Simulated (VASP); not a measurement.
A run of VASP 6.6.1:

The input INCAR:

```
PREC     = Accurate       # precision mode
ENCUT    = 520            # plane-wave cutoff, eV
EDIFF    = 1E-6           # SCF threshold, eV
ISMEAR   = 0              # smearing method
SIGMA    = 0.1            # smearing width, eV
LREAL    = F              # projectors in reciprocal space
LASPH    = T              # aspherical terms in the spheres
NELM     = 80             # most SCF steps
ALGO     = Fast           # electronic algorithm
ISIF     = 2              # what is computed and relaxed
LWAVE    = F              # write WAVECAR
LCHARG   = F              # write CHGCAR
GGA      = PS             # functional
NBANDS   = 18             # bands
```

File KPOINTS:

```
Automatic mesh
0
Gamma
  12 12 12
```

The input POSCAR:

```
YHg
1.0
    3.6659378212      0.0000000000      0.0000000000
    0.0000000000      3.6659378212      0.0000000000
    0.0000000000      0.0000000000      3.6659378212
Y Hg
1 1
Direct
    0.5000000000      0.5000000000      0.5000000000
    0.0000000000      0.0000000000      0.0000000000
```

Potentials or basis: VASP PAW PBE potentials, release 64 (Y_sv, Hg).

Launch:

```sh
$ cat potpaw_PBE.64/Y_sv/POTCAR potpaw_PBE.64/Hg/POTCAR > POTCAR
$ mpirun -np 1 vasp_std > vasp.out
```

Hardware: 1 thread of Intel(R) Xeon(R) 6975P-C (Granite Rapids) (shared host).

Q: Estimate the wall time of this run.

A: Run time: 35 s on 1 thread of Intel(R) Xeon(R) 6975P-C (Granite Rapids), with other jobs on the host, peak memory 0.22 GiB. Counts: scf iterations 18, k points 84.
